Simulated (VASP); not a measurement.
# GaP (P1) in VASP: notebook

Runs on GaP. Level: PBE. Tasks: single point.

All numbers are computed with VASP 6.6.1; they aren't measurements. Logs are shortened: lines on timing, memory, paths and dates and some standing lists are left out, and cuts for length are marked.

## Step 1: The cell of the first run

The typed cell holds 16 atoms: a = 7.785 Å, b = 7.785 Å, c = 7.785 Å, α = 60.00°, β = 60.00°, γ = 60.00°.

## Step 2: Single point, PBE (dynamics (nvt langevin) at 300 K, volume x 1.0, from the last frame before)

Input file INCAR:

```
  PREC = Accurate
  ENCUT = 520
  EDIFF = 1E-7
  ISMEAR = -1
  SIGMA = 0.0259
  LREAL = Auto
  LASPH = True
  NELM = 60
  ALGO = Normal
  ISIF = 2
  LWAVE = False
  LCHARG = False
  GGA = PE
  NBANDS = 86
```

Input file KPOINTS:

```
Automatic mesh
0
Gamma
  2 2 2
  0.5 0.5 0.5
```

Input file POSCAR:

```
GaP
1.0
   -5.5050736241      0.0000000000      5.5050736241
   -5.5050736241     -5.5050736241      0.0000000000
    0.0000000000     -5.5050736241      5.5050736241
Ga P
8 8
Direct
    0.0068414162      0.5060376464      0.4899893597
    0.0242500844     -0.0196928338      0.5129599880
   -0.0080581120      0.4808312623      0.0081863574
   -0.0092139549     -0.0326706802      0.0367790721
    0.5195897812      0.5196212068      0.4990307465
    0.4984309361      0.0101282932      0.5030197939
    0.5109121498      0.4869130157      0.0082631047
    0.5262401918     -0.0141113462     -0.0246498066
    0.3811958101      0.3781626082      0.3800270701
    0.3957925268      0.8772409471      0.3691158627
    0.3948115227      0.3563103119      0.8727715246
    0.3717590608      0.8697393217      0.8792906926
    0.8916516536      0.3649684159      0.3817947122
    0.8810580623      0.8668081166      0.4142217990
    0.8764562165      0.3642888610      0.8671315455
    0.8984200463      0.8530991265      0.8705555688
```

Potentials or basis: VASP PAW PBE potentials, release 64 (Ga_d, P).

Started as:

```sh
$ cat potpaw_PBE.64/Ga_d/POTCAR potpaw_PBE.64/P/POTCAR > POTCAR
$ mpirun -np 1 vasp_std > vasp.out
```

OUTCAR:

```text
PREC = Accurate
   ENCUT = 520
   EDIFF = 1E-7
   ISMEAR = -1
   LREAL = Auto
   LASPH = True
   NELM = 60
   ISIF = 2
   GGA = PE

 ion  position               nearest neighbor table
   1  0.007  0.506  0.490-  14 2.32  13 2.32   9 2.38  15 2.40
   2  0.024  0.980  0.513-  14 2.27  16 2.28  10 2.37  13 2.45
   3  0.992  0.481  0.008-  15 2.37  16 2.38  13 2.39  11 2.56
   4  0.991  0.967  0.037-  16 2.39  14 2.42  12 2.43  15 2.54
   5  0.520  0.520  0.499-  10 2.28  13 2.38  11 2.39   9 2.54
   6  0.498  0.010  0.503-   9 2.34  10 2.35  12 2.39  14 2.45
[... 8 lines left out ...]
  15  0.876  0.364  0.867-   7 2.33   3 2.37   1 2.40   4 2.54
  16  0.898  0.853  0.871-   2 2.28   8 2.37   3 2.38   4 2.39

  LATTYP: Found a face centered cubic cell.
 ALAT       =    11.0101472482

  Lattice vectors:

 A1 = (  -5.5050736241,   0.0000000000,   5.5050736241)
 A2 = (  -5.5050736241,  -5.5050736241,   0.0000000000)
 A3 = (   0.0000000000,  -5.5050736241,   5.5050736241)

Analysis of symmetry for initial positions (statically):
=====================================================================
 Subroutine PRICEL returns:
 Original cell was already a primitive cell.

 Routine SETGRP: Setting up the symmetry group for a
 face centered cubic supercell.

 Subroutine GETGRP returns: Found  1 space group operations
 (whereof  1 operations were pure point group operations)
 out of a pool of 48 trial point group operations.

The static configuration has the point symmetry C_1 .

Analysis of symmetry for dynamics (positions and initial velocities):
=====================================================================
 Subroutine PRICEL returns:
 Original cell was already a primitive cell.

 Routine SETGRP: Setting up the symmetry group for a
 face centered cubic supercell.

 Subroutine GETGRP returns: Found  1 space group operations
 (whereof  1 operations were pure point group operations)
 out of a pool of 48 trial point group operations.

The dynamic configuration has the point symmetry C_1 .

 Subroutine INISYM returns: Found  1 space group operations
 (whereof  1 operations are pure point group operations),
 and found     1 'primitive' translations

----------------------------------------------------------------------------------------

                                     Primitive cell

  volume of cell :     333.6717

  direct lattice vectors                    reciprocal lattice vectors
    -5.505073624  0.000000000  5.505073624    -0.090825307  0.090825307  0.090825307
    -5.505073624 -5.505073624  0.000000000    -0.090825307 -0.090825307 -0.090825307
     0.000000000 -5.505073624  5.505073624     0.090825307 -0.090825307  0.090825307

  length of vectors
     7.785349781  7.785349781  7.785349781     0.157314046  0.157314046  0.157314046

  position of ions in fractional coordinates (direct lattice)
     0.006841416  0.506037646  0.489989360
     0.024250084  0.980307166  0.512959988
     0.991941888  0.480831262  0.008186357
     0.990786045  0.967329320  0.036779072
     0.519589781  0.519621207  0.499030746
     0.498430936  0.010128293  0.503019794
[... 8 lines left out ...]
     0.876456217  0.364288861  0.867131546
     0.898420046  0.853099126  0.870555569

  ion indices of the primitive-cell ions
   primitive index   ion index
                 1           1
                 2           2
                 3           3
                 4           4
                 5           5
                 6           6
[... 8 lines left out ...]
                15          15
                16          16

----------------------------------------------------------------------------------------

 KPOINTS: Automatic mesh

Automatic generation of k-mesh.
 Grid dimensions read from file:
 generate k-points for:    2    2    2

 Generating k-lattice:

  Cartesian coordinates                     Fractional coordinates (reciprocal lattice)
    -0.045412653  0.045412653  0.045412653     0.500000000  0.000000000  0.000000000
    -0.045412653 -0.045412653 -0.045412653     0.000000000  0.500000000  0.000000000
     0.045412653 -0.045412653  0.045412653     0.000000000  0.000000000  0.500000000

  Length of vectors
     0.078657023  0.078657023  0.078657023

  Shift w.r.t. Gamma in fractional coordinates (k-lattice)
     0.500000000  0.500000000  0.500000000

 Subroutine IBZKPT returns following result:
 ===========================================

 Found     16 irreducible k-points:

 Following reciprocal coordinates:
            Coordinates               Weight
  0.250000  0.250000  0.250000      2.000000
  0.250000  0.000000  0.000000      2.000000
  0.000000  0.000000 -0.250000      2.000000
  0.000000  0.250000  0.000000      2.000000
 -0.250000  0.250000  0.250000      2.000000
  0.250000 -0.250000  0.250000      2.000000
[... 8 lines left out ...]
  0.000000  0.250000  0.500000      2.000000
  0.500000  0.250000  0.000000      2.000000
   k-points           NKPTS =     16   k-points in BZ     NKDIM =     16   number of bands    NBANDS=     86
   number of dos      NEDOS =    301   number of ions     NIONS =     16
   total plane-waves  NPLWV = 216000
   dimension x,y,z NGX =    60 NGY =   60 NGZ =   60
   dimension x,y,z NGXF=   120 NGYF=  120 NGZF=  120
   ions per type =               8   8
   NGX,Y,Z   is equivalent  to a cutoff of  12.81, 12.81, 12.81 a.u.
   NGXF,Y,Z  is equivalent  to a cutoff of  25.62, 25.62, 25.62 a.u.
 SYSTEM =  unknown system
   PREC   = accura    normal or accurate (medium, high low for compatibility)
   ISTART =      0    job   : 0-new  1-cont  2-samecut
   ICHARG =      2    charge: 1-file 2-atom 10-const
   ISPIN  =      1    spin polarized calculation?
   LNONCOLLINEAR =      F non collinear calculations
   LSORBIT =      F    spin-orbit coupling
   LASPH  =      T    aspherical Exc in radial PAW
   ENCUT  =  520.0 eV  38.22 Ry    6.18 a.u.  14.48 14.48 14.48*2*pi/ulx,y,z
   NELM   =     60;   NELMIN=  2; NELMDL= -5     # of ELM steps
   EDIFF  = 0.1E-06   stopping-criterion for ELM
   LREAL  =      T    real-space projection
   EDIFFG = 0.1E-05   stopping-criterion for IOM
   NSW    =      0    number of steps for IOM
   IBRION =     -1    ionic relax: 0-MD 1-quasi-New 2-CG
   NFREE  =      0    steps in history (QN), initial steepest desc. (CG)
   ISIF   =      2    stress and relaxation
   ISYM   =      2    0-nonsym 1-usesym 2-fastsym
   POTIM  = 0.5000    time-step for ionic-motion
   TEBEG  =    0.0;   TEEND  =   0.0 temperature during run
   PSTRESS=    0.0 pullay stress
   NELECT =     144.0000    total number of electrons
   NUPDOWN=      -1.0000    fix difference up-down
   EMIN   =  10.00;   EMAX   =-10.00  energy-range for DOS
   EFERMI =   0.00;   METHOD = LEGACY
   ISMEAR =    -1;   SIGMA  =   0.03  broadening in eV -4-tet -1-fermi 0-gaus
   EFERMI_NEDOS =   21; number of points for ismear=-14 and -15
   IALGO  =     38    algorithm
   IMIX   =      4    mixing-type and parameters
     AMIX     =   0.40;   BMIX     =  1.00
     AMIX_MAG =   1.60;   BMIX_MAG =  1.00
  volume/ion in A,a.u.               =      20.85       140.73
  Fermi-wavevector in a.u.,A,eV,Ry     =   1.237150  2.337875 20.824279  1.530541
  Thomas-Fermi vector in A             =   2.371730
   LORBIT       =      0    0 simple, 1 ext, 2 COOP (PROOUT), +10 PAW based schemes
   GGA     = PE    functional components
   LHFCALC =     F    Hartree Fock is set to
   AEXX    =    0.0000 exact exchange contribution
   IVDW    =     0    specifies the selected vdW correction
   LEPSILON=     F    determine dielectric tensor
   LRPA    =     F    only Hartree local field effects (RPA)
 non-spin polarized calculation
  energy-cutoff  :      520.00
  volume of cell :      333.67
 maximum number of plane-waves:      8994
 NGX is ok and might be reduce to    60
   NGX = 29   NGY = 29   NGZ = 29

 number of electron     144.0000003 magnetization

 Free energy of the ion-electron system (eV)
  ---------------------------------------------------
  ext. energy  EPLUGINS =         0.00000000
  ---------------------------------------------------
  free energy    TOTEN  =       -72.20473609 eV

  energy without entropy =      -72.20473609  energy(sigma->0) =      -72.20473609

 E-fermi :   4.8627     XC(G=0):  -9.7073

 val. band max:        4.2479707213   @ k =   0.0000   0.0000  -0.2500
 cond. band min:       5.8350258123   @ k =   0.0000   0.2500   0.0000
 fundamental gap:      1.5870550910
 Fermi energy:         4.8626903532

 k-point     1 :       0.2500    0.2500    0.2500
  band No.  band energies     occupation
      1     -10.5203      2.00000
      2     -10.4631      2.00000
      3     -10.4431      2.00000
      4     -10.3571      2.00000
      5     -10.3522      2.00000
      6     -10.2961      2.00000
[... 76 lines left out ...]
     83       7.3075      0.00000
     84       8.4560      0.00000

 k-point     2 :       0.2500    0.0000    0.0000
  band No.  band energies     occupation
      1     -10.5198      2.00000
      2     -10.4641      2.00000
      3     -10.4437      2.00000
      4     -10.3575      2.00000
      5     -10.3524      2.00000
      6     -10.2921      2.00000
[... 1207 lines left out ...]
     83       8.5439      0.00000
     84       8.7917      0.00000

 k-point    16 :       0.5000    0.2500    0.0000
  band No.  band energies     occupation
      1     -10.5175      2.00000
      2     -10.4629      2.00000
      3     -10.4409      2.00000
      4     -10.3565      2.00000
      5     -10.3515      2.00000
      6     -10.2932      2.00000
[... 76 lines left out ...]
     83       8.6251      0.00000
     84       8.8444      0.00000
 [bands above 84 left out]

------------------------ aborting loop because EDIFF is reached ----------------------------------------

  FORCE on cell =-STRESS in cart. coord.  units (eV):
  Direction    XX          YY          ZZ          XY          YZ          ZX
  --------------------------------------------------------------------------------------
  -------------------------------------------------------------------------------------
  Total        0.8502938      0.6146916      0.5277084      1.1518305     -0.2057310     -0.0511866
  in kB        4.0828198      2.9515387      2.5338750      5.5306957     -0.9878496     -0.2457807
  external PRESSURE =       3.1894112 kB  Pullay stress =       0.0000000 kB

 VOLUME and BASIS-vectors are now :
 -----------------------------------------------------------------------------
  energy-cutoff  :      520.00
  volume of cell :      333.67
      direct lattice vectors                 reciprocal lattice vectors
    -5.505073624  0.000000000  5.505073624    -0.090825307  0.090825307  0.090825307
    -5.505073624 -5.505073624  0.000000000    -0.090825307 -0.090825307 -0.090825307
     0.000000000 -5.505073624  5.505073624     0.090825307 -0.090825307  0.090825307

 POSITION                                       TOTAL-FORCE (eV/Angst)
 -----------------------------------------------------------------------------------
     -2.82344     -5.48320      2.73509         0.176809      0.061628      0.845031
     -5.53016     -8.22055      2.95738        -1.250942     -0.260096     -0.122547
     -8.10772     -2.69208      5.50578        -0.564808      0.724612      0.577852
    -10.77957     -5.52769      5.65682        -1.058635     -0.246675     -0.260537
     -5.72093     -5.60775      5.60758         1.324717      0.726489      0.332463
     -2.79966     -2.82492      5.51306         0.069208     -0.086220      0.476942
[... 8 lines left out ...]
     -6.83039     -6.77906      9.59858         0.305505      0.152802      0.943378
     -9.64224     -9.48885      9.73834         0.703972     -0.821275      0.657086
 -----------------------------------------------------------------------------------
    total drift:                                0.000790      0.000057      0.003362

  FREE ENERGIE OF THE ION-ELECTRON SYSTEM (eV)
  ---------------------------------------------------
  free  energy   TOTEN  =       -72.2047360932 eV

  energy  without entropy=      -72.2047360932  energy(sigma->0) =      -72.20473609
```

Run time: 14 min. Hardware: 1 thread of Intel Xeon Platinum 8488C (Sapphire Rapids), shared host; peak memory 0.63 GiB.

What came out:

- Free energy: -72.2047 eV
- Pressure: 0.3 GPa
- Largest force: 1.892 eV/Å
- Band gap on the k mesh: 1.59 eV, indirect (the least direct gap lies 3.8 meV higher)

Forces on the atoms (eV/Å):
```
Ga   0.177  0.062  0.845
Ga  -1.251 -0.260 -0.123
Ga  -0.565  0.725  0.578
Ga  -1.059 -0.247 -0.261
Ga   1.325  0.726  0.332
Ga   0.069 -0.086  0.477
Ga   0.184  0.033 -0.654
Ga   0.176 -0.653  0.177
P   -0.611 -0.374  0.202
P   -0.565  0.185 -0.685
P    0.091 -0.794 -0.493
P    0.415  0.200  0.131
P    0.228  0.406 -0.430
P    0.376  0.746 -1.697
P    0.306  0.153  0.943
P    0.704 -0.821  0.657
```

Levels at points of the mesh, in eV from the valence-band top:
| k point | band 68 | band 69 | band 70 | band 71 | band 72 | band 73 | band 74 | band 75 | band 76 | band 77 |
| --- | --- | --- | --- | --- | --- | --- | --- | --- | --- | --- |
| (0.25, 0.25, 0.25) | -1.16 | -0.83 | -0.73 | -0.07 | -0.03 | 1.74 | 1.91 | 2.00 | 2.07 | 2.31 |

Caveat: forces of over 1 eV/Å act on the atoms, so gaps and moduli don't describe the material at rest. A k mesh can miss the band edges.

## Step 3: Single point, PBE (dynamics (nvt langevin) at 300 K, volume x 1.0, from the last frame before)

Input file INCAR:

```
  ALGO = Normal
  EDIFF = 1E-6
  ENCUT = 520
  GGA = PE
  ISIF = 2
  ISMEAR = -1
  LASPH = T
  LCHARG = F
  LREAL = Auto
  LWAVE = F
  NBANDS = 86
  NELM = 60
  PREC = Accurate
  SIGMA = 0.0259
```

KPOINTS is that of step 2.

Input file POSCAR:

```
GaP
1.0
   -5.5050736241      0.0000000000      5.5050736241
   -5.5050736241     -5.5050736241      0.0000000000
    0.0000000000     -5.5050736241      5.5050736241
Ga P
8 8
Direct
    0.0116554300      0.5029198861      0.5076322663
    0.0073893653     -0.0270167141      0.5151111854
   -0.0103093989      0.4716296597      0.0160956975
    0.0481738335     -0.0272901891     -0.0062196262
    0.5215119172      0.4793066688      0.5108984352
    0.5035409495      0.0105655263      0.4934709661
    0.5022365165      0.4784034111     -0.0049641480
    0.5140926704     -0.0322711397      0.0265424243
    0.3891321254      0.3692063247      0.3771008604
    0.3878808252      0.8443926126      0.4040133978
    0.3711762348      0.3482699108      0.8917592816
    0.4176787010      0.8528910457      0.8633655650
    0.8858896053      0.3575887689      0.3931590471
    0.8816112792      0.8688888336      0.3756732682
    0.8866782414      0.3459089070      0.8830085357
    0.9020965638      0.8477695883      0.8898311511
```

Potentials or basis: VASP PAW PBE potentials, release 64 (Ga_d, P).

Started as:

```sh
$ cat potpaw_PBE.64/Ga_d/POTCAR potpaw_PBE.64/P/POTCAR > POTCAR
$ mpirun -np 1 vasp_std > vasp.out
```

It took 14 min on 1 thread of Intel Xeon Platinum 8488C (Sapphire Rapids), shared host; peak memory 0.62 GiB.

The run converged. Its results:

- Free energy: -72.5448 eV
- Pressure: 0.0 GPa
- Largest force: 1.026 eV/Å
- Band gap on the k mesh: 1.72 eV, indirect (least direct gap 1.76 eV)

Forces on the atoms (eV/Å):
```
Ga   0.600  0.516  0.088
Ga  -0.392 -0.402  0.144
Ga  -0.678 -0.512  0.576
Ga   0.479 -0.277 -0.157
Ga   0.631 -0.097  0.230
Ga   0.397  0.612  0.563
Ga  -0.305 -0.211  0.614
Ga  -0.545  0.114  0.148
P   -0.406 -0.305 -0.703
P   -0.358 -0.136 -0.884
P    0.143  0.415 -0.072
P    0.367 -0.350  0.208
P   -0.230  0.493  0.370
P   -0.407  0.152 -0.131
P    0.152  0.081 -0.529
P    0.551 -0.092 -0.464
```

Stress tensor (GPa, compression positive):
```
-0.12  0.79 -0.04
 0.79  0.03  0.15
-0.04  0.15  0.03
```

Levels at points of the mesh, in eV from the valence-band top:
| k point | band 68 | band 69 | band 70 | band 71 | band 72 | band 73 | band 74 | band 75 | band 76 | band 77 |
| --- | --- | --- | --- | --- | --- | --- | --- | --- | --- | --- |
| (0.25, 0.25, 0.25) | -1.15 | -0.88 | -0.73 | -0.07 | 0.00 | 1.78 | 1.95 | 2.02 | 2.10 | 2.39 |

Caveat: forces of over 1 eV/Å act on the atoms, so gaps and moduli don't describe the material at rest. A k mesh can miss the band edges.
